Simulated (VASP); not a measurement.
# ZnPt (P4/mmm) in VASP: notebook

The runs below take ZnPt through single point, relaxation of cell and atoms, with PBEsol.

Everything below comes from runs of VASP 6.6.1. Logs are shortened: lines on timing, memory, paths and dates and some standing lists are left out, and cuts for length are marked.

## Step 1: The cell of the first run

Symmetry: P4/mmm, No. 123, tetragonal system. Conventional cell: a = 2.832 Å, b = 2.832 Å, c = 3.481 Å, α = 90.00°, β = 90.00°, γ = 90.00°. Within 3.5 Å of Zn (site symmetry 4/mmm) lie 8 Pt at 2.65 Å and 6 Zn at 2.83 to 3.48 Å. Within 3.5 Å of Pt (site symmetry 4/mmm) lie 8 Zn at 2.65 Å and 6 Pt at 2.83 to 3.48 Å.

## Step 2: Single point, PBEsol

INCAR

```
PREC = Accurate ; ENCUT = 520
EDIFF = 1E-6 ; ISMEAR = -1
SIGMA = 0.1 ; LREAL = False
LASPH = True ; NELM = 60
ALGO = Normal ; ISIF = 2
LWAVE = False ; LCHARG = False
GGA = PS ; NBANDS = 18
```

KPOINTS

```
regular mesh
0
Gamma
  16 16 12
```

POSCAR

```
ZnPt
1.0
    2.8316992326      0.0000000000      0.0000000000
    0.0000000000      2.8316992326      0.0000000000
    0.0000000000      0.0000000000      3.4812419502
Zn Pt
1 1
Direct
    0.5000000000      0.5000000000      0.5000000000
    0.0000000000      0.0000000000      0.0000000000
```

Potentials or basis: VASP PAW PBE potentials, release 64 (Zn, Pt).

Started as:

```
$ cat potpaw_PBE.64/Zn/POTCAR potpaw_PBE.64/Pt/POTCAR > POTCAR
$ mpirun -np 1 vasp_std > vasp.out
```

OUTCAR:

```text
PREC = Accurate
   ENCUT = 520
   EDIFF = 1E-6
   ISMEAR = -1
   LREAL = False
   LASPH = True
   NELM = 60
   ISIF = 2
   GGA = PS

 ion  position               nearest neighbor table
   1  0.500  0.500  0.500-   2 2.65   2 2.65   2 2.65   2 2.65   2 2.65   2 2.65   2 2.65   2 2.65

   2  0.000  0.000  0.000-   1 2.65   1 2.65   1 2.65   1 2.65   1 2.65   1 2.65   1 2.65   1 2.65

  LATTYP: Found a simple tetragonal cell.
 ALAT       =     2.8316992326
 C/A-ratio  =     1.2293826654

  Lattice vectors:

 A1 = (   2.8316992326,   0.0000000000,   0.0000000000)
 A2 = (   0.0000000000,   2.8316992326,   0.0000000000)
 A3 = (   0.0000000000,   0.0000000000,   3.4812419502)

Analysis of symmetry for initial positions (statically):
=====================================================================
 Subroutine PRICEL returns:
 Original cell was already a primitive cell.

 Routine SETGRP: Setting up the symmetry group for a
 simple tetragonal supercell.

 Subroutine GETGRP returns: Found 16 space group operations
 (whereof 16 operations were pure point group operations)
 out of a pool of 16 trial point group operations.

The static configuration has the point symmetry D_4h.

Analysis of symmetry for dynamics (positions and initial velocities):
=====================================================================
 Subroutine PRICEL returns:
 Original cell was already a primitive cell.

 Routine SETGRP: Setting up the symmetry group for a
 simple tetragonal supercell.

 Subroutine GETGRP returns: Found 16 space group operations
 (whereof 16 operations were pure point group operations)
 out of a pool of 16 trial point group operations.

The dynamic configuration has the point symmetry D_4h.

 Subroutine INISYM returns: Found 16 space group operations
 (whereof 16 operations are pure point group operations),
 and found     1 'primitive' translations

----------------------------------------------------------------------------------------

                                     Primitive cell

  volume of cell :      27.9144

  direct lattice vectors                    reciprocal lattice vectors
     2.831699233  0.000000000  0.000000000     0.353144850  0.000000000  0.000000000
     0.000000000  2.831699233  0.000000000     0.000000000  0.353144850  0.000000000
     0.000000000  0.000000000  3.481241950     0.000000000  0.000000000  0.287253806

  length of vectors
     2.831699233  2.831699233  3.481241950     0.353144850  0.353144850  0.287253806

  position of ions in fractional coordinates (direct lattice)
     0.500000000  0.500000000  0.500000000
     0.000000000  0.000000000  0.000000000

  ion indices of the primitive-cell ions
   primitive index   ion index
                 1           1
                 2           2

----------------------------------------------------------------------------------------

 KPOINTS: regular mesh

Automatic generation of k-mesh.
 Grid dimensions read from file:
 generate k-points for:   16   16   12

 Generating k-lattice:

  Cartesian coordinates                     Fractional coordinates (reciprocal lattice)
     0.022071553  0.000000000  0.000000000     0.062500000  0.000000000  0.000000000
     0.000000000  0.022071553  0.000000000     0.000000000  0.062500000  0.000000000
     0.000000000  0.000000000  0.023937817     0.000000000  0.000000000  0.083333333

  Length of vectors
     0.022071553  0.022071553  0.023937817

  Shift w.r.t. Gamma in fractional coordinates (k-lattice)
     0.000000000  0.000000000  0.000000000

 Subroutine IBZKPT returns following result:
 ===========================================

 Found    315 irreducible k-points:

 Following reciprocal coordinates:
            Coordinates               Weight
  0.000000  0.000000  0.000000      1.000000
  0.062500  0.000000  0.000000      4.000000
  0.125000  0.000000  0.000000      4.000000
  0.187500  0.000000  0.000000      4.000000
  0.250000  0.000000  0.000000      4.000000
  0.312500  0.000000  0.000000      4.000000
[... 16 lines left out ...]
  0.437500  0.125000  0.000000      8.000000
  0.500000  0.125000  0.000000      4.000000
 [... further k-points ...]
   k-points           NKPTS =    315   k-points in BZ     NKDIM =    315   number of bands    NBANDS=     18
   number of dos      NEDOS =    301   number of ions     NIONS =      2
   total plane-waves  NPLWV =  16128
   dimension x,y,z NGX =    24 NGY =   24 NGZ =   28
   dimension x,y,z NGXF=    48 NGYF=   48 NGZF=   56
   ions per type =               1   1
   NGX,Y,Z   is equivalent  to a cutoff of  14.09, 14.09, 13.37 a.u.
   NGXF,Y,Z  is equivalent  to a cutoff of  28.18, 28.18, 26.74 a.u.
 SYSTEM =  unknown system
   PREC   = accura    normal or accurate (medium, high low for compatibility)
   ISTART =      0    job   : 0-new  1-cont  2-samecut
   ICHARG =      2    charge: 1-file 2-atom 10-const
   ISPIN  =      1    spin polarized calculation?
   LNONCOLLINEAR =      F non collinear calculations
   LSORBIT =      F    spin-orbit coupling
   LASPH  =      T    aspherical Exc in radial PAW
   ENCUT  =  520.0 eV  38.22 Ry    6.18 a.u.   5.27  5.27  6.47*2*pi/ulx,y,z
   NELM   =     60;   NELMIN=  2; NELMDL= -5     # of ELM steps
   EDIFF  = 0.1E-05   stopping-criterion for ELM
   LREAL  =      F    real-space projection
   EDIFFG = 0.1E-04   stopping-criterion for IOM
   NSW    =      0    number of steps for IOM
   IBRION =     -1    ionic relax: 0-MD 1-quasi-New 2-CG
   NFREE  =      0    steps in history (QN), initial steepest desc. (CG)
   ISIF   =      2    stress and relaxation
   ISYM   =      2    0-nonsym 1-usesym 2-fastsym
   POTIM  = 0.5000    time-step for ionic-motion
   TEBEG  =    0.0;   TEEND  =   0.0 temperature during run
   PSTRESS=    0.0 pullay stress
   NELECT =      22.0000    total number of electrons
   NUPDOWN=      -1.0000    fix difference up-down
   EMIN   =  10.00;   EMAX   =-10.00  energy-range for DOS
   EFERMI =   0.00;   METHOD = LEGACY
   ISMEAR =    -1;   SIGMA  =   0.10  broadening in eV -4-tet -1-fermi 0-gaus
   EFERMI_NEDOS =   21; number of points for ismear=-14 and -15
   IALGO  =     38    algorithm
   IMIX   =      4    mixing-type and parameters
     AMIX     =   0.40;   BMIX     =  1.00
     AMIX_MAG =   1.60;   BMIX_MAG =  1.00
  volume/ion in A,a.u.               =      13.96        94.19
  Fermi-wavevector in a.u.,A,eV,Ry     =   1.512190  2.857624 31.112678  2.286717
  Thomas-Fermi vector in A             =   2.622147
   LORBIT       =      0    0 simple, 1 ext, 2 COOP (PROOUT), +10 PAW based schemes
   GGA     = PS    functional components
   LHFCALC =     F    Hartree Fock is set to
   AEXX    =    0.0000 exact exchange contribution
   IVDW    =     0    specifies the selected vdW correction
   LEPSILON=     F    determine dielectric tensor
   LRPA    =     F    only Hartree local field effects (RPA)
 non-spin polarized calculation
  energy-cutoff  :      520.00
  volume of cell :       27.91
 maximum number of plane-waves:       773
 NGX is ok and might be reduce to    24
   NGX = 11   NGY = 11   NGZ = 13

 number of electron      22.0000022 magnetization

 Free energy of the ion-electron system (eV)
  ---------------------------------------------------
  ext. energy  EPLUGINS =         0.00000000
  ---------------------------------------------------
  free energy    TOTEN  =        -9.68366984 eV

  energy without entropy =       -9.66924363  energy(sigma->0) =       -9.67645674

 E-fermi :   7.6058     XC(G=0): -13.1503

 val. band max:        7.6027190677   @ k =   0.5000   0.5000   0.0833
 cond. band min:       7.6163450607   @ k =   0.5000   0.3125   0.1667
 fundamental gap:      0.0136259931
 Fermi energy:         7.6057828061

 k-point     1 :       0.0000    0.0000    0.0000
  band No.  band energies     occupation
      1      -3.0761      2.00000
      2      -0.2390      2.00000
      3      -0.1664      2.00000
      4       0.6526      2.00000
      5       0.6526      2.00000
      6       0.9077      2.00000
[... 10 lines left out ...]
     17      23.5350      0.00000
     18      25.1122      0.00000

 k-point     2 :       0.0625    0.0000    0.0000
  band No.  band energies     occupation
      1      -2.9873      2.00000
      2      -0.2107      2.00000
      3      -0.1419      2.00000
      4       0.6441      2.00000
      5       0.6603      2.00000
      6       0.8993      2.00000
[... 10 lines left out ...]
     17      24.0529      0.00000
     18      25.1726      0.00000

 k-point     3 :       0.1250    0.0000    0.0000
  band No.  band energies     occupation
      1      -2.7250      2.00000
      2      -0.1403      2.00000
      3      -0.0629      2.00000
      4       0.6202      2.00000
      5       0.6821      2.00000
      6       0.8757      2.00000
[... 10 lines left out ...]
     17      25.2595      0.00000
     18      25.7019      0.00000

 k-point     4 :       0.1875    0.0000    0.0000
  band No.  band energies     occupation
      1      -2.3020      2.00000
      2      -0.0506      2.00000
      3       0.0692      2.00000
      4       0.5855      2.00000
      5       0.7150      2.00000
      6       0.8406      2.00000
[... 375 lines left out ...]
      4       0.4376      2.00000
      5       0.6947      2.00000
      6       0.9576      2.00000
[... 10 lines left out ...]
     17      21.8047      0.00000
     18      23.2184      0.00000

 k-point    23 :       0.4375    0.1250    0.0000
  band No.  band energies     occupation
      1       0.1432      2.00000
      2       0.3867      2.00000
      3       0.3905      2.00000
      4       0.4204      2.00000
      5       0.6761      2.00000
      6       1.2981      2.00000
[... 10 lines left out ...]
     17      20.5188      0.00000
     18      22.9011      0.00000

 k-point    24 :       0.5000    0.1250    0.0000
  band No.  band energies     occupation
      1       0.3061      2.00000
      2       0.3517      2.00000
      3       0.3862      2.00000
      4       0.4194      2.00000
      5       0.6682      2.00000
      6       1.5429      2.00000
[... 10 lines left out ...]
     17      19.6844      0.00000
     18      22.8449      0.00000

 [... further k-points ...]

------------------------ aborting loop because EDIFF is reached ----------------------------------------

  FORCE on cell =-STRESS in cart. coord.  units (eV):
  Direction    XX          YY          ZZ          XY          YZ          ZX
  --------------------------------------------------------------------------------------
  -------------------------------------------------------------------------------------
  Total        0.0692463      0.0692463      0.0917463      0.0000000      0.0000000      0.0000000
  in kB        3.9744664      3.9744664      5.2658773      0.0000000      0.0000000      0.0000000
  external PRESSURE =       4.4049367 kB  Pullay stress =       0.0000000 kB

 VOLUME and BASIS-vectors are now :
 -----------------------------------------------------------------------------
  energy-cutoff  :      520.00
  volume of cell :       27.91
      direct lattice vectors                 reciprocal lattice vectors
     2.831699233  0.000000000  0.000000000     0.353144850  0.000000000  0.000000000
     0.000000000  2.831699233  0.000000000     0.000000000  0.353144850  0.000000000
     0.000000000  0.000000000  3.481241950     0.000000000  0.000000000  0.287253806

 POSITION                                       TOTAL-FORCE (eV/Angst)
 -----------------------------------------------------------------------------------
      1.41585      1.41585      1.74062         0.000000      0.000000      0.000000
      0.00000      0.00000      0.00000         0.000000      0.000000      0.000000
 -----------------------------------------------------------------------------------
    total drift:                                0.000000      0.000000     -0.000000

  FREE ENERGIE OF THE ION-ELECTRON SYSTEM (eV)
  ---------------------------------------------------
  free  energy   TOTEN  =        -9.6836698375 eV

  energy  without entropy=       -9.6692436341  energy(sigma->0) =       -9.67645674
```

It took 37 s on 1 thread of Intel Xeon 6975P-C (Granite Rapids), shared host; peak memory 0.28 GiB.

What came out:

- Free energy: -9.6837 eV
- Pressure: 0.4 GPa
- Band gap on the k mesh: zero (bands 11 and 12 overlap by 4.93 eV)

Levels at points of the mesh, in eV from the Fermi level:
```csv
k point,band 9,band 10,band 11,band 12,band 13,band 14
"(0.00, 0.00, 0.00)",-1.51,-1.51,-0.91,2.37,8.52,8.52
"(0.50, 0.00, 0.00)",-4.18,-2.71,-1.62,1.27,9.18,9.86
"(0.50, 0.50, 0.00)",-2.59,-0.47,-0.47,0.25,5.31,5.85
"(0.00, 0.00, 0.50)",-2.46,-2.46,-1.97,-0.99,12.50,14.05
"(0.50, 0.00, 0.50)",-2.01,-1.58,-1.42,-1.20,3.25,4.41
"(0.50, 0.50, 0.50)",-1.29,0.27,2.85,5.21,5.21,5.59
```

Caveat: the PAW data sets were made with another functional, which shifts forces and pressure a little; spin-orbit coupling is left out, which moves the levels of the heavy elements.

## Step 3: Relaxation of cell and atoms, PBEsol

This run uses another cell than the first one, of 14.40 Å³/atom.

INCAR

```
ALGO = Normal
EDIFF = 1E-7
EDIFFG = -0.002
ENCUT = 600
GGA = PS
IBRION = 2
ISIF = 3
ISMEAR = -1
LASPH = T
LCHARG = F
LREAL = F
LWAVE = F
NELM = 80
NSW = 100
PREC = Accurate
SIGMA = 0.1
```

KPOINTS

```
k-points
0
Gamma
  16 16 12
```

POSCAR

```
ZnPt
1.0
    2.8640000000      0.0000000000      0.0000000000
    0.0000000000      2.8640000000      0.0000000000
    0.0000000000      0.0000000000      3.5100000000
Zn Pt
1 1
Direct
    0.5000000000      0.5000000000      0.5000000000
    0.0000000000      0.0000000000      0.0000000000
```

Potentials or basis: VASP PAW PBE potentials, release 64 (Zn, Pt).

Started as:

```
$ cat potpaw_PBE.64/Zn/POTCAR potpaw_PBE.64/Pt/POTCAR > POTCAR
$ mpirun -np 1 vasp_std > vasp.out
```

Wall time 3.2 min (1 thread of Intel Xeon 6975P-C (Granite Rapids), shared host); peak memory 0.33 GiB.

The run converged. Its results:

* Free energy: -9.6839 eV
* Relaxed volume: 13.99 Å³/atom
* Relaxed cell: a = 2.832 Å, b = 2.832 Å, c = 3.488 Å, α = 90.00°, β = 90.00°, γ = 90.00°
* Space group after relaxing (to 0.1 Å): P4/mmm (No. 123)
* Energy gained by relaxing: 7.1 meV/atom
* Ionic steps: 9
* Pressure after relaxing: 0.0 GPa
* Band gap on the k mesh: zero (bands 11 and 12 overlap by 4.93 eV)

Step by step:
| step | energy change (eV) | largest force (eV/Å) | pressure (GPa) | volume (Å³) |
| --- | --- | --- | --- | --- |
| 1 | 0.0000 | 0.0000 | -5.42 | 28.79 |
| 2 | 0.0199 | 0.0000 | 9.76 | 26.81 |
| 3 | -0.0142 | 0.0000 | -0.03 | 27.99 |
| 4 | -0.0142 | 0.0000 | 0.05 | 27.97 |
| 5 | -0.0143 | 0.0000 | 0.06 | 27.97 |
| 6 | -0.0143 | 0.0000 | 0.06 | 27.98 |
| 7 | -0.0143 | 0.0000 | 0.06 | 27.97 |
| 8 | -0.0143 | 0.0000 | -0.12 | 28.00 |
| 9 | -0.0143 | 0.0000 | 0.00 | 27.98 |

Final structure:
```yaml
crystal:
  lattice:
    - [2.83220, 0.00000, 0.00000]
    - [0.00000, 2.83220, 0.00000]
    - [0.00000, 0.00000, 3.48842]
  atoms:
    - { symbol: Zn, position: [0.50000, 0.50000, 0.50000] }
    - { symbol: Pt, position: [0.00000, 0.00000, 0.00000] }
```

Levels at points of the mesh, in eV from the Fermi level:
| k point | band 9 | band 10 | band 11 | band 12 | band 13 | band 14 |
| --- | --- | --- | --- | --- | --- | --- |
| (0.00, 0.00, 0.00) | -1.50 | -1.50 | -0.90 | 2.35 | 8.54 | 8.54 |
| (0.50, 0.00, 0.00) | -4.17 | -2.70 | -1.61 | 1.28 | 9.15 | 9.82 |
| (0.50, 0.50, 0.00) | -2.59 | -0.45 | -0.45 | 0.26 | 5.32 | 5.83 |
| (0.00, 0.00, 0.50) | -2.44 | -2.44 | -1.98 | -0.98 | 12.50 | 14.03 |
| (0.50, 0.00, 0.50) | -2.00 | -1.57 | -1.40 | -1.21 | 3.25 | 4.38 |
| (0.50, 0.50, 0.50) | -1.29 | 0.27 | 2.85 | 5.21 | 5.21 | 5.59 |

Caveat: the PAW data sets were made with another functional, which shifts forces and pressure a little; spin-orbit coupling is left out, which moves the levels of the heavy elements.
